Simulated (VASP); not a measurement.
# NbGeAs (P4/nmm) in VASP: single point with r2SCAN

Aim: the single point of NbGeAs with r2SCAN.

All numbers are computed with VASP 6.6.1; they aren't measurements. Logs are shortened: lines on timing, memory, paths and dates and some standing lists are left out, and cuts for length are marked.

## 1. The cell of the first run

The structure is tetragonal, space group P4/nmm (No. 129). Conventional cell: a = 3.508 Å, b = 3.508 Å, c = 7.804 Å, α = 90.00°, β = 90.00°, γ = 90.00°. Nb (site symmetry 4mm) has 5 As at 2.68 to 2.71 Å and 4 Ge at 2.69 Å and 4 Nb at 3.51 Å within 3.6 Å. Within 3.3 Å of Ge (site symmetry -4m2) lie 4 Ge at 2.48 Å and 4 Nb at 2.69 Å. As (site symmetry 4mm) has 5 Nb at 2.68 to 2.71 Å and 8 As at 3.01 to 3.51 Å and 4 Ge at 3.52 Å within 3.6 Å.

## 2. Single point, r2SCAN (16.00 Å³/atom)

File POSCAR:

```
NbGeAs
1.0
    3.5075789833      0.0000000000      0.0000000000
    0.0000000000      3.5075789833      0.0000000000
    0.0000000000      0.0000000000      7.8039859941
Nb Ge As
2 2 2
Direct
    0.0000000000      0.5000000000      0.7384161719
    0.5000000000      0.0000000000      0.2615838281
    0.0000000000      0.0000000000      0.0000000000
    0.5000000000      0.5000000000      0.0000000000
    0.0000000000      0.5000000000      0.3911591849
    0.5000000000      0.0000000000      0.6088408151
```

File INCAR.step1:

```
SYSTEM = NbGeAs
  PREC = Accurate
  ENCUT = 520
  ISMEAR = 0
  SIGMA = 0.1
  LREAL = .False.
  LASPH = .True.
  NELM = 80
  NBANDS = 41
  GGA = PE
  ALGO = Normal
  EDIFF = 1E-4
  LWAVE = .True.
  LCHARG = .False.
```

File INCAR.step2:

```
SYSTEM = NbGeAs
  PREC = Accurate
  ENCUT = 520
  EDIFF = 1E-6
  ISMEAR = 0
  SIGMA = 0.1
  LREAL = .False.
  LASPH = .True.
  NELM = 80
  ALGO = Normal
  ISIF = 2
  LWAVE = .False.
  LCHARG = .True.
  METAGGA = R2SCAN
  LMIXTAU = .True.
  LELF = .True.
  LVHAR = .True.
  NBANDS = 41
  ISTART = 1
```

File KPOINTS:

```
regular mesh
0
Gamma
  10 10 6
  0 0 0
```

Potentials or basis: VASP PAW PBE potentials, release 64 (Nb_sv, Ge_d, As).

The run is started by

```
$ cat potpaw_PBE.64/Nb_sv/POTCAR potpaw_PBE.64/Ge_d/POTCAR potpaw_PBE.64/As/POTCAR > POTCAR
$ cp INCAR.step1 INCAR
$ mpirun -np 1 vasp_std > vasp.out
$ cp INCAR.step2 INCAR
$ mpirun -np 1 vasp_std > vasp.out
```

OUTCAR:

```text
SYSTEM = NbGeAs
   PREC = Accurate
   ENCUT = 520
   EDIFF = 1E-6
   ISMEAR = 0
   LREAL = .False.
   LASPH = .True.
   NELM = 80
   ISIF = 2
   METAGGA = R2SCAN
   ISTART = 1

 ion  position               nearest neighbor table
   1  0.000  0.500  0.738-   6 2.68   6 2.68   6 2.68   6 2.68   4 2.69   4 2.69   3 2.69   3 2.69
                             5 2.71
   2  0.500  0.000  0.262-   5 2.68   5 2.68   5 2.68   5 2.68   4 2.69   3 2.69   3 2.69   4 2.69
                             6 2.71
   3  0.000  0.000  0.000-   4 2.48   4 2.48   4 2.48   4 2.48   2 2.69   2 2.69   1 2.69   1 2.69

   4  0.500  0.500  0.000-   3 2.48   3 2.48   3 2.48   3 2.48   2 2.69   1 2.69   1 2.69   2 2.69

   5  0.000  0.500  0.391-   2 2.68   2 2.68   2 2.68   2 2.68   1 2.71
   6  0.500  0.000  0.609-   1 2.68   1 2.68   1 2.68   1 2.68   2 2.71

  LATTYP: Found a simple tetragonal cell.
 ALAT       =     3.5075789833
 C/A-ratio  =     2.2248924490

  Lattice vectors:

 A1 = (   3.5075789833,   0.0000000000,   0.0000000000)
 A2 = (   0.0000000000,   3.5075789833,   0.0000000000)
 A3 = (   0.0000000000,   0.0000000000,   7.8039859941)

Analysis of symmetry for initial positions (statically):
=====================================================================
 Subroutine PRICEL returns:
 Original cell was already a primitive cell.

 Routine SETGRP: Setting up the symmetry group for a
 simple tetragonal supercell.

 Subroutine GETGRP returns: Found 16 space group operations
 (whereof  8 operations were pure point group operations)
 out of a pool of 16 trial point group operations.

The static configuration has the point symmetry D_2d.
 The point group associated with its full space group is D_4h.

Analysis of symmetry for dynamics (positions and initial velocities):
=====================================================================
 Subroutine PRICEL returns:
 Original cell was already a primitive cell.

 Routine SETGRP: Setting up the symmetry group for a
 simple tetragonal supercell.

 Subroutine GETGRP returns: Found 16 space group operations
 (whereof  8 operations were pure point group operations)
 out of a pool of 16 trial point group operations.

The dynamic configuration has the point symmetry D_2d.
 The point group associated with its full space group is D_4h.

 Subroutine INISYM returns: Found 16 space group operations
 (whereof  8 operations are pure point group operations),
 and found     1 'primitive' translations

----------------------------------------------------------------------------------------

                                     Primitive cell

  volume of cell :      96.0133

  direct lattice vectors                    reciprocal lattice vectors
     3.507578983  0.000000000  0.000000000     0.285096930  0.000000000  0.000000000
     0.000000000  3.507578983  0.000000000     0.000000000  0.285096930  0.000000000
     0.000000000  0.000000000  7.803985994     0.000000000  0.000000000  0.128139646

  length of vectors
     3.507578983  3.507578983  7.803985994     0.285096930  0.285096930  0.128139646

  position of ions in fractional coordinates (direct lattice)
     0.000000000  0.500000000  0.738416172
     0.500000000  0.000000000  0.261583828
     0.000000000  0.000000000  0.000000000
     0.500000000  0.500000000  0.000000000
     0.000000000  0.500000000  0.391159185
     0.500000000  0.000000000  0.608840815

  ion indices of the primitive-cell ions
   primitive index   ion index
                 1           1
                 2           2
                 3           3
                 4           4
                 5           5
                 6           6

----------------------------------------------------------------------------------------

 KPOINTS: regular mesh

Automatic generation of k-mesh.
 Grid dimensions read from file:
 generate k-points for:   10   10    6

 Generating k-lattice:

  Cartesian coordinates                     Fractional coordinates (reciprocal lattice)
     0.028509693  0.000000000  0.000000000     0.100000000  0.000000000  0.000000000
     0.000000000  0.028509693  0.000000000     0.000000000  0.100000000  0.000000000
     0.000000000  0.000000000  0.021356608     0.000000000  0.000000000  0.166666667

  Length of vectors
     0.028509693  0.028509693  0.021356608

  Shift w.r.t. Gamma in fractional coordinates (k-lattice)
     0.000000000  0.000000000  0.000000000

 Subroutine IBZKPT returns following result:
 ===========================================

 Found     84 irreducible k-points:

 Following reciprocal coordinates:
            Coordinates               Weight
  0.000000  0.000000  0.000000      1.000000
  0.100000  0.000000  0.000000      4.000000
  0.200000  0.000000  0.000000      4.000000
  0.300000  0.000000  0.000000      4.000000
  0.400000  0.000000  0.000000      4.000000
  0.500000  0.000000  0.000000      2.000000
[... 16 lines left out ...]
  0.100000  0.000000  0.166667      8.000000
  0.200000  0.000000  0.166667      8.000000
 [... further k-points ...]
   k-points           NKPTS =     84   k-points in BZ     NKDIM =     84   number of bands    NBANDS=     41
   number of dos      NEDOS =    301   number of ions     NIONS =      6
   total plane-waves  NPLWV =  47040
   dimension x,y,z NGX =    28 NGY =   28 NGZ =   60
   dimension x,y,z NGXF=    56 NGYF=   56 NGZF=  120
   ions per type =               2   2   2
   NGX,Y,Z   is equivalent  to a cutoff of  13.27, 13.27, 12.78 a.u.
   NGXF,Y,Z  is equivalent  to a cutoff of  26.54, 26.54, 25.56 a.u.
 SYSTEM =  NbGeAs
   PREC   = accura    normal or accurate (medium, high low for compatibility)
   ISTART =      1    job   : 0-new  1-cont  2-samecut
   ICHARG =      0    charge: 1-file 2-atom 10-const
   ISPIN  =      1    spin polarized calculation?
   LNONCOLLINEAR =      F non collinear calculations
   LSORBIT =      F    spin-orbit coupling
   LASPH  =      T    aspherical Exc in radial PAW
   ENCUT  =  520.0 eV  38.22 Ry    6.18 a.u.   6.52  6.52 14.51*2*pi/ulx,y,z
   NELM   =     80;   NELMIN=  2; NELMDL=  0     # of ELM steps
   EDIFF  = 0.1E-05   stopping-criterion for ELM
   LREAL  =      F    real-space projection
   EDIFFG = 0.1E-04   stopping-criterion for IOM
   NSW    =      0    number of steps for IOM
   IBRION =     -1    ionic relax: 0-MD 1-quasi-New 2-CG
   NFREE  =      0    steps in history (QN), initial steepest desc. (CG)
   ISIF   =      2    stress and relaxation
   ISYM   =      2    0-nonsym 1-usesym 2-fastsym
   POTIM  = 0.5000    time-step for ionic-motion
   TEBEG  =    0.0;   TEEND  =   0.0 temperature during run
   PSTRESS=    0.0 pullay stress
   NELECT =      64.0000    total number of electrons
   NUPDOWN=      -1.0000    fix difference up-down
   EMIN   =  10.00;   EMAX   =-10.00  energy-range for DOS
   EFERMI =   0.00;   METHOD = LEGACY
   ISMEAR =     0;   SIGMA  =   0.10  broadening in eV -4-tet -1-fermi 0-gaus
   EFERMI_NEDOS =   21; number of points for ismear=-14 and -15
   IALGO  =     38    algorithm
   IMIX   =      4    mixing-type and parameters
     AMIX     =   0.40;   BMIX     =  1.00
     AMIX_MAG =   1.60;   BMIX_MAG =  1.00
  volume/ion in A,a.u.               =      16.00       107.99
  Fermi-wavevector in a.u.,A,eV,Ry     =   1.430071  2.702443 27.825328  2.045104
  Thomas-Fermi vector in A             =   2.549956
   LORBIT       =      0    0 simple, 1 ext, 2 COOP (PROOUT), +10 PAW based schemes
   METAGGA = R2SCAN    functional components
   LHFCALC =     F    Hartree Fock is set to
   AEXX    =    0.0000 exact exchange contribution
   IVDW    =     0    specifies the selected vdW correction
   LEPSILON=     F    determine dielectric tensor
   LRPA    =     F    only Hartree local field effects (RPA)
 non-spin polarized calculation
 Gauss-broadening in eV      SIGMA  =   0.10
  energy-cutoff  :      520.00
  volume of cell :       96.01
 maximum number of plane-waves:      2637
 NGX is ok and might be reduce to    28
   NGX = 13   NGY = 13   NGZ = 29

 number of electron      63.9999998 magnetization

 Free energy of the ion-electron system (eV)
  ---------------------------------------------------
  ext. energy  EPLUGINS =         0.00000000
  ---------------------------------------------------
  free energy    TOTEN  =      -109.71827993 eV

  energy without entropy =     -109.71005918  energy(sigma->0) =     -109.71416955

 E-fermi :  10.2617     XC(G=0): -13.1664

 val. band max:       10.2203415135   @ k =   0.2000   0.1000   0.1667
 cond. band min:      10.2693538390   @ k =   0.2000   0.0000   0.0000
 fundamental gap:      0.0490123256
 Fermi energy:        10.2616759298

 k-point     1 :       0.0000    0.0000    0.0000
  band No.  band energies     occupation
      1     -46.8271      2.00000
      2     -46.8257      2.00000
      3     -22.2999      2.00000
      4     -22.2534      2.00000
      5     -22.1987      2.00000
      6     -22.1987      2.00000
[... 33 lines left out ...]
     40      14.6761      0.00000
     41      14.7526      0.00000

 k-point     2 :       0.1000    0.0000    0.0000
  band No.  band energies     occupation
      1     -46.8261      2.00000
      2     -46.8247      2.00000
      3     -22.2968      2.00000
      4     -22.2524      2.00000
      5     -22.2159      2.00000
      6     -22.2138      2.00000
[... 33 lines left out ...]
     40      14.6858      0.00000
     41      14.8825      0.00000

 k-point     3 :       0.2000    0.0000    0.0000
  band No.  band energies     occupation
      1     -46.8233      2.00000
      2     -46.8222      2.00000
      3     -22.2887      2.00000
      4     -22.2607      2.00000
      5     -22.2582      2.00000
      6     -22.2501      2.00000
[... 875 lines left out ...]
      2     -46.8248      2.00000
      3     -22.2941      2.00000
      4     -22.2552      2.00000
      5     -22.2164      2.00000
      6     -22.2132      2.00000
[... 33 lines left out ...]
     40      14.6167      0.00000
     41      14.9399      0.00000

 k-point    24 :       0.2000    0.0000    0.1667
  band No.  band energies     occupation
      1     -46.8233      2.00000
      2     -46.8222      2.00000
      3     -22.2869      2.00000
      4     -22.2617      2.00000
      5     -22.2580      2.00000
      6     -22.2511      2.00000
[... 33 lines left out ...]
     40      14.6729      0.00000
     41      15.0290      0.00000

 [... further k-points ...]

------------------------ aborting loop because EDIFF is reached ----------------------------------------

  FORCE on cell =-STRESS in cart. coord.  units (eV):
  Direction    XX          YY          ZZ          XY          YZ          ZX
  --------------------------------------------------------------------------------------
  -------------------------------------------------------------------------------------
  Total        6.2449238      6.2449238      6.2154636      0.0000000      0.0000000      0.0000000
  in kB      104.2092636    104.2092636    103.7176595      0.0000000      0.0000000      0.0000000
  external PRESSURE =     104.0453955 kB  Pullay stress =       0.0000000 kB

 VOLUME and BASIS-vectors are now :
 -----------------------------------------------------------------------------
  energy-cutoff  :      520.00
  volume of cell :       96.01
      direct lattice vectors                 reciprocal lattice vectors
     3.507578983  0.000000000  0.000000000     0.285096930  0.000000000  0.000000000
     0.000000000  3.507578983  0.000000000     0.000000000  0.285096930  0.000000000
     0.000000000  0.000000000  7.803985994     0.000000000  0.000000000  0.128139646

 POSITION                                       TOTAL-FORCE (eV/Angst)
 -----------------------------------------------------------------------------------
      0.00000      1.75379      5.76259         0.000000     -0.000000      0.005795
      1.75379      0.00000      2.04140         0.000000      0.000000     -0.005795
      0.00000      0.00000      0.00000         0.000000     -0.000000      0.000000
      1.75379      1.75379      0.00000        -0.000000      0.000000      0.000000
      0.00000      1.75379      3.05260         0.000000     -0.000000      0.001059
      1.75379      0.00000      4.75139         0.000000      0.000000     -0.001059
 -----------------------------------------------------------------------------------
    total drift:                                0.000000      0.000000      0.000000

  FREE ENERGIE OF THE ION-ELECTRON SYSTEM (eV)
  ---------------------------------------------------
  free  energy   TOTEN  =      -109.7182799273 eV

  energy  without entropy=     -109.7100591760  energy(sigma->0) =     -109.71416955
```

It took 12 min on 1 thread of Intel Xeon Platinum 8488C (Sapphire Rapids), shared host; peak memory 0.42 GiB.

Results:

```
Free energy            : -109.7183 eV
Pressure               : 10.4 GPa
Largest force          : 0.006 eV/Å
Band gap on the k mesh : zero (bands 32 and 33 overlap by 0.55 eV)
```

Forces in eV/Å, atoms in the order of the input:
```
Nb   0.000  0.000  0.006
Nb   0.000  0.000 -0.006
Ge   0.000  0.000  0.000
Ge   0.000  0.000  0.000
As   0.000  0.000  0.001
As   0.000  0.000 -0.001
```

Levels at points of the mesh, in eV from the Fermi level:
| k point | band 30 | band 31 | band 32 | band 33 | band 34 | band 35 |
| --- | --- | --- | --- | --- | --- | --- |
| (0.00, 0.00, 0.00) | -0.51 | -0.51 | -0.32 | 0.42 | 0.68 | 0.68 |
| (0.50, 0.00, 0.00) | -2.18 | -1.29 | -1.29 | 1.38 | 1.38 | 2.46 |
| (0.50, 0.50, 0.00) | -3.17 | -2.43 | -2.43 | 2.34 | 2.34 | 2.76 |
| (0.00, 0.00, 0.50) | -0.95 | 0.35 | 0.35 | 0.39 | 0.71 | 0.77 |
| (0.50, 0.00, 0.50) | -2.16 | -0.85 | -0.85 | 1.76 | 1.76 | 1.90 |
| (0.50, 0.50, 0.50) | -2.95 | -2.58 | -2.58 | 1.49 | 1.49 | 2.34 |

Caveat: the cell stands under pressure; the PAW data sets were made with another functional, which shifts forces and pressure a little.

The gap in the log of VASP goes by the Fermi energy; the results here count the filled bands.